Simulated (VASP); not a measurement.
# CsCaF3 (Pm-3m): formation energy of a point defect, part 3 of 7

How easily does a point defect form in CsCaF3 (Pm-3m)? The host is relaxed first, then a supercell is run with and without the defect. The start is a computed cell from the Materials Project.

VASP 6.6.1, plane waves and PAW; the level of theory is named at each step.

So far. Step 2 (Relaxing the host crystal): The run ended after 3 ionic steps, 0.007 eV below its first step, once forces and stress met EDIFFG = -0.02. The relaxed cell has a = 4.486 Å (conventional setting).

### Step 3. Screening in the host (continued)

Level of this step: PBEsol; plane waves and PAW (Cs_sv, Ca_pv, F) (VASP).

From OUTCAR (step 3):

```text
  LATTYP: Found a simple cubic cell.
 ALAT       =     4.4861513962

The static configuration has the point symmetry O_h .

 Found     10 irreducible k-points:

   dimension x,y,z NGX =    30 NGY =   30 NGZ =   30
   dimension x,y,z NGXF=    60 NGYF=   60 NGZF=   60

   ENCUT  =  400.0 eV  29.40 Ry    5.42 a.u.   7.32  7.32  7.32*2*pi/ulx,y,z

   NELECT =      38.0000    total number of electrons

  Total       -3.2976734     -3.2976734     -3.2976734      0.0000000      0.0000000      0.0000000
  in kB      -58.5189391    -58.5189391    -58.5189391      0.0000000      0.0000000      0.0000000
  external PRESSURE =     -58.5189391 kB  Pullay stress =       0.0000000 kB

  energy-cutoff  :      400.00
  volume of cell :       90.29
      direct lattice vectors                 reciprocal lattice vectors
     4.486151396  0.000000000  0.000000000     0.222908215  0.000000000  0.000000000
     0.000000000  4.486151396  0.000000000     0.000000000  0.222908215  0.000000000
     0.000000000  0.000000000  4.486151396     0.000000000  0.000000000  0.222908215

 POSITION                                       TOTAL-FORCE (eV/Angst)
 -----------------------------------------------------------------------------------
      0.00000      0.00000      0.00000         0.000000      0.000000      0.000000
      2.24308      2.24308      2.24308         0.000000      0.000000      0.000000
      0.00000      2.24308      2.24308         0.000000      0.000000      0.000000
      2.24308      0.00000      2.24308         0.000000      0.000000      0.000000
      2.24308      2.24308      0.00000         0.000000      0.000000      0.000000
 -----------------------------------------------------------------------------------
    total drift:                                0.000000      0.000000     -0.000000

 MACROSCOPIC STATIC DIELECTRIC TENSOR (including local field effects in DFT)
 ------------------------------------------------------
           2.401903     0.000000     0.000000
          -0.000000     2.401903    -0.000000
           0.000000     0.000000     2.401903
 ------------------------------------------------------

 PIEZOELECTRIC TENSOR (including local field effects)  for field in x, y, z        (C/m^2)
          XX          YY          ZZ          XY          YZ          ZX
  --------------------------------------------------------------------------------
  x     0.00000     0.00000     0.00000     0.00000     0.00000     0.00000
  y     0.00000     0.00000     0.00000     0.00000     0.00000     0.00000
  z     0.00000     0.00000     0.00000     0.00000     0.00000     0.00000

 BORN EFFECTIVE CHARGES (including local field effects) (in |e|, cummulative output)
 ---------------------------------------------------------------------------------
 ion    1
    1     1.33115    -0.00000     0.00000
    2    -0.00000     1.33115     0.00000
    3     0.00000     0.00000     1.33115
 ion    2
    1     2.43177    -0.00000     0.00000
    2    -0.00000     2.43177    -0.00000
    3    -0.00000     0.00000     2.43177
 ion    3
    1    -1.60269     0.00000    -0.00000
    2    -0.00000    -1.08012    -0.00000
    3    -0.00000     0.00000    -1.08012
 ion    4
    1    -1.08012    -0.00000    -0.00000
    2     0.00000    -1.60269     0.00000
    3     0.00000     0.00000    -1.08012
 ion    5
    1    -1.08012     0.00000     0.00000
    2    -0.00000    -1.08012     0.00000
    3    -0.00000    -0.00000    -1.60269

 Eigenvectors and eigenvalues of the dynamical matrix
 ----------------------------------------------------

   1 f  =   10.791213 THz    67.803190 2PiTHz  359.956115 cm-1    44.628850 meV
             X         Y         Z           dx          dy          dz
      0.000000  0.000000  0.000000     0.006441   -0.000579    0.000000
      2.243076  2.243076  2.243076    -0.519556    0.046717   -0.000000
      0.000000  2.243076  2.243076     0.846089    0.004979   -0.000000
      2.243076  0.000000  2.243076    -0.055379   -0.076078   -0.000000
      2.243076  2.243076  0.000000    -0.055379    0.004979    0.000000

   2 f  =   10.791213 THz    67.803190 2PiTHz  359.956115 cm-1    44.628850 meV
             X         Y         Z           dx          dy          dz
      0.000000  0.000000  0.000000     0.000000    0.000000    0.006467
      2.243076  2.243076  2.243076    -0.000000   -0.000000   -0.521652
      0.000000  2.243076  2.243076     0.000000   -0.000000   -0.055602
      2.243076  0.000000  2.243076    -0.000000    0.000000   -0.055602
      2.243076  2.243076  0.000000    -0.000000   -0.000000    0.849502

   3 f  =   10.791213 THz    67.803190 2PiTHz  359.956115 cm-1    44.628850 meV
             X         Y         Z           dx          dy          dz
      0.000000  0.000000  0.000000     0.000579    0.006441   -0.000000
      2.243076  2.243076  2.243076    -0.046717   -0.519556   -0.000000
      0.000000  2.243076  2.243076     0.076078   -0.055379    0.000000
      2.243076  0.000000  2.243076    -0.004979    0.846089   -0.000000
      2.243076  2.243076  0.000000    -0.004979   -0.055379    0.000000

   4 f  =    5.366474 THz    33.718549 2PiTHz  179.006298 cm-1    22.193942 meV
             X         Y         Z           dx          dy          dz
      0.000000  0.000000  0.000000    -0.034594   -0.076166    0.001874
[...]
0.000000  0.000000  0.000000     0.000546   -0.002306   -0.083641
      2.243076  2.243076  2.243076    -0.004079    0.017226    0.624830
      0.000000  2.243076  2.243076    -0.002081   -0.013786   -0.500057
      2.243076  0.000000  2.243076     0.003264    0.008791   -0.500057
      2.243076  2.243076  0.000000     0.003264   -0.013786    0.318865

   7 f  =    3.576976 THz    22.474803 2PiTHz  119.315078 cm-1    14.793178 meV
             X         Y         Z           dx          dy          dz
      0.000000  0.000000  0.000000     0.000000    0.000000   -0.000000
      2.243076  2.243076  2.243076    -0.000000   -0.000000    0.000000
      0.000000  2.243076  2.243076    -0.000000    0.162182    0.022372
      2.243076  0.000000  2.243076    -0.687893   -0.000000   -0.022372
      2.243076  2.243076  0.000000     0.687893   -0.162182    0.000000

   8 f  =    3.576976 THz    22.474803 2PiTHz  119.315078 cm-1    14.793178 meV
             X         Y         Z           dx          dy          dz
      0.000000  0.000000  0.000000     0.000000    0.000000    0.000000
      2.243076  2.243076  2.243076    -0.000000   -0.000000    0.000000
      0.000000  2.243076  2.243076    -0.000000    0.290390    0.638523
      2.243076  0.000000  2.243076     0.089231   -0.000000   -0.638523
      2.243076  2.243076  0.000000    -0.089231   -0.290390    0.000000

   9 f  =    3.576976 THz    22.474803 2PiTHz  119.315078 cm-1    14.793178 meV
             X         Y         Z           dx          dy          dz
      0.000000  0.000000  0.000000    -0.000000    0.000000    0.000000
      2.243076  2.243076  2.243076     0.000000    0.000000   -0.000000
      0.000000  2.243076  2.243076     0.000000   -0.623996    0.302965
      2.243076  0.000000  2.243076    -0.137264    0.000000   -0.302965
      2.243076  2.243076  0.000000     0.137264    0.623996   -0.000000

  10 f  =    2.603074 THz    16.355593 2PiTHz   86.829186 cm-1    10.765442 meV
             X         Y         Z           dx          dy          dz
      0.000000  0.000000  0.000000    -0.571150   -0.300720    0.000032
      2.243076  2.243076  2.243076     0.357579    0.188271   -0.000020
      0.000000  2.243076  2.243076     0.270722    0.188219   -0.000020
      2.243076  0.000000  2.243076     0.357481    0.142539   -0.000020
      2.243076  2.243076  0.000000     0.357481    0.188219   -0.000015

  11 f  =    2.603074 THz    16.355593 2PiTHz   86.829186 cm-1    10.765442 meV
             X         Y         Z           dx          dy          dz
      0.000000  0.000000  0.000000    -0.005931    0.011196   -0.645356
      2.243076  2.243076  2.243076     0.003713   -0.007010    0.404037
      0.000000  2.243076  2.243076     0.002811   -0.007008    0.403926
      2.243076  0.000000  2.243076     0.003712   -0.005307    0.403926
      2.243076  2.243076  0.000000     0.003712   -0.007008    0.305895

  12 f  =    2.603074 THz    16.355593 2PiTHz   86.829186 cm-1    10.765442 meV
             X         Y         Z           dx          dy          dz
      0.000000  0.000000  0.000000     0.300661   -0.571041   -0.012670
      2.243076  2.243076  2.243076    -0.188234    0.357510    0.007932
      0.000000  2.243076  2.243076    -0.142511    0.357412    0.007930
      2.243076  0.000000  2.243076    -0.188183    0.270670    0.007930
      2.243076  2.243076  0.000000    -0.188183    0.357412    0.006006

  13 f/i=    0.011521 THz     0.072387 2PiTHz    0.384290 cm-1     0.047646 meV
             X         Y         Z           dx          dy          dz
      0.000000  0.000000  0.000000     0.638266   -0.410496   -0.020516
      2.243076  2.243076  2.243076     0.350553   -0.225455   -0.011268
      0.000000  2.243076  2.243076     0.242195   -0.156187   -0.007806
      2.243076  0.000000  2.243076     0.242850   -0.155766   -0.007806
      2.243076  2.243076  0.000000     0.242850   -0.156187   -0.007785

  14 f/i=    0.011521 THz     0.072387 2PiTHz    0.384290 cm-1     0.047646 meV
             X         Y         Z           dx          dy          dz
      0.000000  0.000000  0.000000     0.010356   -0.021820    0.758767
      2.243076  2.243076  2.243076     0.005688   -0.011984    0.416735
      0.000000  2.243076  2.243076     0.003930   -0.008302    0.288699
      2.243076  0.000000  2.243076     0.003940   -0.008280    0.288699
      2.243076  2.243076  0.000000     0.003940   -0.008302    0.287920

  15 f/i=    0.011521 THz     0.072387 2PiTHz    0.384290 cm-1     0.047646 meV
             X         Y         Z           dx          dy          dz
      0.000000  0.000000  0.000000     0.410878    0.638223    0.012746
      2.243076  2.243076  2.243076     0.225665    0.350529    0.007000
      0.000000  2.243076  2.243076     0.155910    0.242834    0.004850
      2.243076  0.000000  2.243076     0.156332    0.242178    0.004850
      2.243076  2.243076  0.000000     0.156332    0.242834    0.004837

 MACROSCOPIC STATIC DIELECTRIC TENSOR IONIC CONTRIBUTION
 ------------------------------------------------------
           7.058705    -0.000000     0.000000
          -0.000000     7.058705     0.000000
           0.000000     0.000000     7.058705
 ------------------------------------------------------

 ELASTIC MODULI CONTR FROM IONIC RELAXATION (kBar)
 Direction    XX          YY          ZZ          XY          YZ          ZX
 --------------------------------------------------------------------------------
 XX           0.0000      0.0000      0.0000      0.0000      0.0000      0.0000
 YY           0.0000      0.0000      0.0000      0.0000      0.0000      0.0000
 ZZ           0.0000      0.0000      0.0000      0.0000      0.0000      0.0000
 XY           0.0000      0.0000      0.0000      0.0000      0.0000      0.0000
 YZ           0.0000      0.0000      0.0000      0.0000      0.0000      0.0000
 ZX           0.0000      0.0000      0.0000      0.0000      0.0000      0.0000
 --------------------------------------------------------------------------------

 PIEZOELECTRIC TENSOR IONIC CONTR  for field in x, y, z        (C/m^2)
          XX          YY          ZZ          XY          YZ          ZX
  --------------------------------------------------------------------------------
  x     0.00000     0.00000     0.00000     0.00000     0.00000     0.00000
  y     0.00000     0.00000     0.00000     0.00000     0.00000     0.00000
  z     0.00000     0.00000     0.00000     0.00000     0.00000     0.00000

[... 2 parts as in an earlier step ...]

[... 3 further parts left out ...]
```

Energies printed during the response cycles are not total energies of the cell.

This step gave:

- pressure of the cell: -5.852 GPa
- largest force of the cell: 0 eV/Å
- Fermi energy: -1.387 eV
- gap on the k-mesh: 7.140 eV
- least direct gap on the k-mesh: 7.140 eV

Electronic dielectric tensor with local fields:

```
2.40 0.00 0.00
0.00 2.40 0.00
0.00 0.00 2.40
```

Ionic part of the static dielectric tensor:

```
7.06 0.00 0.00
0.00 7.06 0.00
0.00 0.00 7.06
```

Born effective charge (e), principal values of the symmetric part by kind of site:

| atom | atoms with these values | low | middle | high | mean |
| --- | --- | --- | --- | --- | --- |
| Cs1 | 1 | 1.33 | 1.33 | 1.33 | 1.33 |
| Ca2 | 1 | 2.43 | 2.43 | 2.43 | 2.43 |
| F3 | 3 | -1.60 | -1.08 | -1.08 | -1.25 |

In full for F3:

```
-1.60  0.00  0.00
 0.00 -1.08  0.00
 0.00  0.00 -1.08
```

Lines of the infrared spectrum (strongest = 100):

| position (cm⁻¹) | lines merged | squared mode dipole, relative |
| --- | --- | --- |
| 87 | 3 | 23 |
| 119 | 3 | 0.0 |
| 179 | 3 | 56 |
| 360 | 3 | 100 |

The electrons screen with a mean of 2.40 and the ions add 7.06; the sum enters the correction.

Wall times in the study that this comes from, which may hold more runs than are used here (VASP, PBEsol), all on 4 MPI ranks of AMD EPYC 7R43 (Zen 3), shared host:

| run | formula | atoms | k-mesh | cutoff | wall time |
| --- | --- | --- | --- | --- | --- |
| cell relaxation | CsCaF3 | 5 | 4×4×4 | 520 eV | 23 s |
| DFPT phonons and dielectric response | CsCaF3 | 5 | 5×5×5 | 400 eV | 3.3 min |
| SCF | CsCaF3 | 60 | 1×1×2 | 400 eV | 2.7 min |
| cell relaxation | Cs | 1 | 6×6×6 | 400 eV | 6.2 s |

(Part 3 of 7 ends here.)

[Lines on the potential files, build, host, timing and source positions are cut from VASP's logs without a mark.]

[Logs are printed without paths, hosts, clocks, repeated set-up lines and the standing remarks that a program may print on its own settings, such as how far it seeks lower states.]

[Hosts, paths, dates, database ids (printed as entryN), source tags and the programs' standing remarks are cut or masked in the printed files.]

[In band tables of VASP the shares of atoms and orbitals are scaled to a sum of 1 inside the atoms' spheres.]

[Runs that stopped without an error message from VASP are left out.]
